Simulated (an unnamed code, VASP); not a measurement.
**TaTc: VASP beside the unnamed code**

Wanted: the spread between two codes on one cell, functional and k mesh. The cell is taken from a series of runs on this material, whose earlier steps may have relaxed, scaled, displaced or heated it; both programs get it as it stands.

Calculated with the unnamed code; plane waves, with VASP 6.6.1 beside it; PBEsol.

## 1. Set-up

The structure is cubic, space group Pm-3m (No. 221). The conventional cell has a = 3.183 Å, b = 3.183 Å, c = 3.183 Å, α = 90.00°, β = 90.00°, γ = 90.00°. Nearest to Ta lie 8 Tc at 2.76 Å. Tc has 8 Ta at 2.76 Å nearest. Farther neighbours are not listed.

## 2. VASP: zone-centre phonons, PBEsol

Second derivatives magnify differences that forces hide, and they need a tight electronic threshold.

Lines of VASP's logs that name or quote its potential files are left out.

The input, INCAR:

```
SYSTEM = TaTc
PREC = Accurate
ENCUT = 500
EDIFF = 1E-08
NELM = 120
ISMEAR = 1
SIGMA = 0.2
LREAL = .FALSE.
ALGO = Normal
GGA = PS
NBANDS = 18
LASPH = .TRUE.
LORBIT = 11
LWAVE = .FALSE.
LCHARG = .FALSE.
ISIF = 2
IBRION = 8
GGA_COMPAT = .FALSE.
KPAR = 2
```

The input, POSCAR:

```
TaTc
1.0
    3.1833949469      0.0000000000      0.0000000000
    0.0000000000      3.1833949469      0.0000000000
    0.0000000000      0.0000000000      3.1833949469
Ta Tc
1 1
Direct
    0.0000000000      0.0000000000      0.0000000000
    0.5000000000      0.5000000000      0.5000000000
```

The input, KPOINTS:

```
Automatic mesh
0
Gamma
16 16 16
0 0 0
```

Potentials, in the order of the species: Ta_pv and Tc_pv (PBE family, release 64).

Started as:

```console
$ mpirun -np 2 vasp_std
```

Numbers of over 12 decimals in the logs are rounded to 6 here.

Output:

```text
[banner, memory and clock lines left out]
running    2 mpi-ranks, on    1 nodes
 distrk:  each k-point on    1 cores,    2 groups
 distr:  one band on    1 cores,    1 groups

 POSCAR found type information on POSCAR TaTc
 POSCAR found :  2 types and       2 ions
|                                                                             |
|               ----> ADVICE to this user running VASP <----                  |
|                                                                             |
|     You enforced a specific xc type in the INCAR file but a different       |
|     [... a line on the potential file left out ...]
|     I HOPE YOU KNOW WHAT YOU ARE DOING!                                     |
|                                                                             |

 LDA part: xc-table for (Slater+PW92), standard interpolation
 POSCAR, INCAR and KPOINTS ok, starting setup
 FFT: planning ... GRIDC
 FFT: planning ... GRID_SOFT
 FFT: planning ... GRID
 WAVECAR not read
 entering main loop
       N       E                     dE             d eps       ncg     rms          rms(c)
DAV:   1     0.238957932608E+03    0.23896E+03   -0.13984E+04  5948   0.134E+03
DAV:   2    -0.200509304634E+02   -0.25901E+03   -0.25500E+03  6808   0.396E+02
DAV:   3    -0.260943653791E+02   -0.60434E+01   -0.59759E+01  6998   0.645E+01
DAV:   4    -0.261441542914E+02   -0.49789E-01   -0.49743E-01  6468   0.601E+00
DAV:   5    -0.261446146469E+02   -0.46036E-03   -0.46034E-03  6452   0.576E-01    0.226E+01
DAV:   6    -0.250592942247E+02    0.10853E+01   -0.22647E+00  6266   0.130E+01    0.876E+00
DAV:   7    -0.249061869039E+02    0.15311E+00   -0.20243E+00  6172   0.785E+00    0.412E+00
DAV:   8    -0.247588579625E+02    0.14733E+00   -0.89694E-01  6176   0.575E+00    0.755E-01
DAV:   9    -0.247543619936E+02    0.44960E-02   -0.13250E-02  6366   0.916E-01    0.118E-01
DAV:  10    -0.247543022016E+02    0.59792E-04   -0.52215E-04  7042   0.180E-01    0.429E-02
DAV:  11    -0.247542998944E+02    0.23072E-05   -0.31928E-05  6406   0.326E-02    0.210E-02
DAV:  12    -0.247542978307E+02    0.20637E-05   -0.12291E-05  6206   0.233E-02    0.145E-03
DAV:  13    -0.247542979884E+02   -0.15774E-06   -0.18397E-07  6418   0.355E-03    0.594E-04
DAV:  14    -0.247542980305E+02   -0.42090E-07   -0.38970E-09  3446   0.489E-04    0.348E-04
DAV:  15    -0.247542980723E+02   -0.41725E-07   -0.68572E-10  3106   0.222E-04    0.458E-05
DAV:  16    -0.247542980777E+02   -0.54906E-08   -0.14299E-10  3084   0.916E-05
   1 F= -.24754298E+02 E0= -.24754091E+02  d E =-.620648E-03
 Linear response reoptimize wavefunctions to high precision
DAV:   1    -0.247542980803E+02   -0.25252E-08   -0.33785E-11  3094   0.383E-05
DAV:   2    -0.247542980803E+02    0.31832E-11   -0.70179E-12  3058   0.155E-05
 Linear response DOF=           2
 Linear response progress:
  Degree of freedom:   1/  2
       N       E                     dE             d eps       ncg     rms          rms(c)
RMM:   1    -0.152291010673E+00   -0.15229E+00    0.11555E+01 15371   0.238E+01
RMM:   2    -0.182205678002E+00   -0.29915E-01   -0.31974E-02 21803   0.135E+00    0.127E-01
RMM:   3    -0.181280816883E+00    0.92486E-03   -0.33596E-03 24437   0.349E-01    0.663E-02
RMM:   4    -0.180655013503E+00    0.62580E-03   -0.31865E-04 27769   0.124E-01    0.257E-02
RMM:   5    -0.180442757692E+00    0.21226E-03   -0.39594E-05 27452   0.366E-02    0.121E-02
RMM:   6    -0.180404073146E+00    0.38685E-04   -0.11474E-05 24817   0.169E-02    0.585E-03
RMM:   7    -0.180373653047E+00    0.30420E-04   -0.38920E-06 25405   0.930E-03    0.100E-03
RMM:   8    -0.180370908995E+00    0.27441E-05   -0.18918E-06 29013   0.371E-03    0.344E-04
RMM:   9    -0.180372033264E+00   -0.11243E-05   -0.70653E-08 26335   0.180E-03    0.135E-04
RMM:  10    -0.180372851505E+00   -0.81824E-06    0.14030E-07 27934   0.936E-04    0.829E-05
RMM:  11    -0.180373996539E+00   -0.11450E-05    0.15325E-07 24941   0.612E-04    0.335E-05
RMM:  12    -0.180373673847E+00    0.32269E-06    0.20063E-07 25308   0.373E-04    0.162E-05
RMM:  13    -0.180373701920E+00   -0.28073E-07    0.11841E-07 29031   0.230E-04    0.163E-05
RMM:  14    -0.180373632842E+00    0.69078E-07    0.87968E-08 26372   0.157E-04    0.268E-05
RMM:  15    -0.180373841737E+00   -0.20890E-06    0.67762E-08 25397   0.127E-04    0.490E-06
RMM:  16    -0.180373860068E+00   -0.18331E-07    0.53746E-08 27445   0.792E-05    0.360E-06
RMM:  17    -0.180373906963E+00   -0.46895E-07    0.32383E-08 24283   0.574E-05    0.605E-06
RMM:  18    -0.180373938050E+00   -0.31087E-07    0.21891E-08 25555   0.433E-05    0.521E-06
RMM:  19    -0.180373905796E+00    0.32255E-07    0.10995E-08 22359   0.329E-05    0.122E-06
RMM:  20    -0.180373906851E+00   -0.10556E-08    0.51880E-09 13668   0.238E-05    0.780E-07
 first order change of Fermi-energy  -0.10611E-02
 force on displaced ion       1 direction 1 :  -7.498  -0.000   0.000
 Linear response progress:
  Degree of freedom:   2/  2
       N       E                     dE             d eps       ncg     rms          rms(c)
RMM:   1    -0.891318492735E+00   -0.89132E+00   -0.42822E+00 15887   0.340E+01
RMM:   2    -0.989009013920E+00   -0.97691E-01   -0.14506E-01 21818   0.265E+00    0.227E-01
RMM:   3    -0.987165881853E+00    0.18431E-02   -0.27728E-03 21921   0.416E-01    0.128E-01
RMM:   4    -0.985395456795E+00    0.17704E-02   -0.52116E-04 23226   0.201E-01    0.309E-02
RMM:   5    -0.985322736745E+00    0.72720E-04   -0.53502E-05 24911   0.605E-02    0.182E-02
RMM:   6    -0.985258650732E+00    0.64086E-04   -0.10205E-05 25054   0.260E-02    0.530E-03
RMM:   7    -0.985232920678E+00    0.25730E-04   -0.16782E-06 26508   0.939E-03    0.117E-03
RMM:   8    -0.985248290471E+00   -0.15370E-04   -0.23659E-07 27174   0.285E-03    0.311E-04
RMM:   9    -0.985250591264E+00   -0.23008E-05   -0.11566E-07 27917   0.111E-03    0.136E-04
RMM:  10    -0.985253110128E+00   -0.25189E-05    0.19547E-09 28614   0.475E-04    0.458E-05
RMM:  11    -0.985253635438E+00   -0.52531E-06    0.46281E-08 28763   0.214E-04    0.985E-06
RMM:  12    -0.985253648999E+00   -0.13561E-07    0.71668E-09 28366   0.103E-04    0.383E-06
RMM:  13    -0.985253635939E+00    0.13061E-07    0.72617E-09 29198   0.537E-05    0.194E-06
RMM:  14    -0.985253623379E+00    0.12560E-07    0.10474E-08 26687   0.314E-05    0.678E-07
RMM:  15    -0.985253607505E+00    0.15874E-07    0.47423E-09 21146   0.202E-05    0.569E-07
RMM:  16    -0.985253610177E+00   -0.26724E-08    0.31076E-09 14840   0.148E-05    0.456E-07
 first order change of Fermi-energy   0.15383E-02
 force on displaced ion       2 direction 1 :  -7.506  -0.000   0.000
 Linear response finished
```

Hardware: 2 MPI ranks of Intel Xeon Platinum 8488C (Sapphire Rapids), shared host.

Parts of OUTCAR (step 2):

```text
ion  position               nearest neighbor table
   1  0.000  0.000  0.000-   2 2.76   2 2.76   2 2.76   2 2.76   2 2.76   2 2.76   2 2.76   2 2.76

  LATTYP: Found a simple cubic cell.
 ALAT       =     3.1833949469

 Subroutine GETGRP returns: Found 48 space group operations
 (whereof 48 operations were pure point group operations)

The static configuration has the point symmetry O_h .

 Found    165 irreducible k-points:

   k-points           NKPTS =    165   k-points in BZ     NKDIM =    165   number of bands    NBANDS=     18

   dimension x,y,z NGX =    24 NGY =   24 NGZ =   24
   dimension x,y,z NGXF=    48 NGYF=   48 NGZF=   48

   ENCUT  =  500.0 eV  36.75 Ry    6.06 a.u.   5.80  5.80  5.80*2*pi/ulx,y,z

   NELECT =      24.0000    total number of electrons

 k-points in reciprocal lattice and weights: Automatic mesh
   0.00000000  0.00000000  0.00000000       0.000
   0.06250000  0.00000000  0.00000000       0.001
   0.12500000  0.00000000  0.00000000       0.001
   0.18750000  0.00000000  0.00000000       0.001
   0.25000000  0.00000000  0.00000000       0.001
   0.31250000  0.00000000  0.00000000       0.001
   0.37500000  0.00000000  0.00000000       0.001
   0.43750000  0.00000000  0.00000000       0.001
   0.50000000  0.00000000  0.00000000       0.001
[...]
0.50000000  0.50000000  0.43750000       0.001
   0.50000000  0.50000000  0.50000000       0.000

 average (electrostatic) potential at core
       1 -33.5526       2 -70.4999

  Total       -1.5608503     -1.5608503     -1.5608503      0.0000000     -0.0000000     -0.0000000
  in kB      -77.5175926    -77.5175926    -77.5175926      0.0000000     -0.0000000     -0.0000000
  external PRESSURE =     -77.5175926 kB  Pullay stress =       0.0000000 kB

  energy-cutoff  :      500.00
  volume of cell :       32.26
      direct lattice vectors                 reciprocal lattice vectors
     3.183394947  0.000000000  0.000000000     0.314130046  0.000000000  0.000000000
     0.000000000  3.183394947  0.000000000     0.000000000  0.314130046  0.000000000
     0.000000000  0.000000000  3.183394947     0.000000000  0.000000000  0.314130046

 POSITION                                       TOTAL-FORCE (eV/Angst)
 -----------------------------------------------------------------------------------
      0.00000      0.00000      0.00000         0.000000      0.000000      0.000000
      1.59170      1.59170      1.59170         0.000000      0.000000      0.000000
 -----------------------------------------------------------------------------------
    total drift:                                0.000000      0.000000     -0.000000

 Eigenvectors and eigenvalues of the dynamical matrix
 ----------------------------------------------------

   1 f  =    5.355021 THz    33.646591 2PiTHz  178.624285 cm-1    22.146579 meV
             X         Y         Z           dx          dy          dz
      0.000000  0.000000  0.000000     0.594285   -0.000000    0.000000
      1.591697  1.591697  1.591697    -0.804254    0.000000    0.000000

   2 f  =    5.355021 THz    33.646591 2PiTHz  178.624285 cm-1    22.146579 meV
             X         Y         Z           dx          dy          dz
      0.000000  0.000000  0.000000     0.000000    0.594285    0.000000
      1.591697  1.591697  1.591697     0.000000   -0.804254    0.000000

   3 f  =    5.355021 THz    33.646591 2PiTHz  178.624285 cm-1    22.146579 meV
             X         Y         Z           dx          dy          dz
      0.000000  0.000000  0.000000     0.000000    0.000000   -0.594285
      1.591697  1.591697  1.591697    -0.000000    0.000000    0.804254

   4 f/i=    0.001371 THz     0.008615 2PiTHz    0.045737 cm-1     0.005671 meV
             X         Y         Z           dx          dy          dz
      0.000000  0.000000  0.000000     0.804254   -0.000000   -0.000000
      1.591697  1.591697  1.591697     0.594285   -0.000000    0.000000

   5 f/i=    0.001371 THz     0.008615 2PiTHz    0.045737 cm-1     0.005671 meV
             X         Y         Z           dx          dy          dz
      0.000000  0.000000  0.000000    -0.000000   -0.804254   -0.000000
      1.591697  1.591697  1.591697    -0.000000   -0.594285    0.000000

   6 f/i=    0.001371 THz     0.008615 2PiTHz    0.045737 cm-1     0.005671 meV
             X         Y         Z           dx          dy          dz
      0.000000  0.000000  0.000000    -0.000000   -0.000000    0.804254
      1.591697  1.591697  1.591697     0.000000    0.000000    0.594285

 ELASTIC MODULI CONTR FROM IONIC RELAXATION (kBar)
 Direction    XX          YY          ZZ          XY          YZ          ZX
 --------------------------------------------------------------------------------
 XX           0.0000      0.0000      0.0000      0.0000      0.0000      0.0000
 YY           0.0000      0.0000      0.0000      0.0000      0.0000      0.0000
 ZZ           0.0000      0.0000      0.0000      0.0000      0.0000      0.0000
 XY           0.0000      0.0000      0.0000      0.0000      0.0000      0.0000
 YZ           0.0000      0.0000      0.0000      0.0000      0.0000      0.0000
 ZX           0.0000      0.0000      0.0000      0.0000      0.0000      0.0000
 --------------------------------------------------------------------------------
```

(Continued in part 2 of 2.)

[Lines on the potential files, build, host, timing and source positions are cut from VASP's logs without a mark.]

[Logs are printed without paths, hosts, clocks, repeated set-up lines and the standing remarks that a program may print on its own settings, such as how far it seeks lower states.]

[Hosts, paths, dates, database ids (printed as entryN), source tags and the programs' standing remarks are cut or masked in the printed files.]

[VASP runs that did not converge can be left out without a line of their own.]
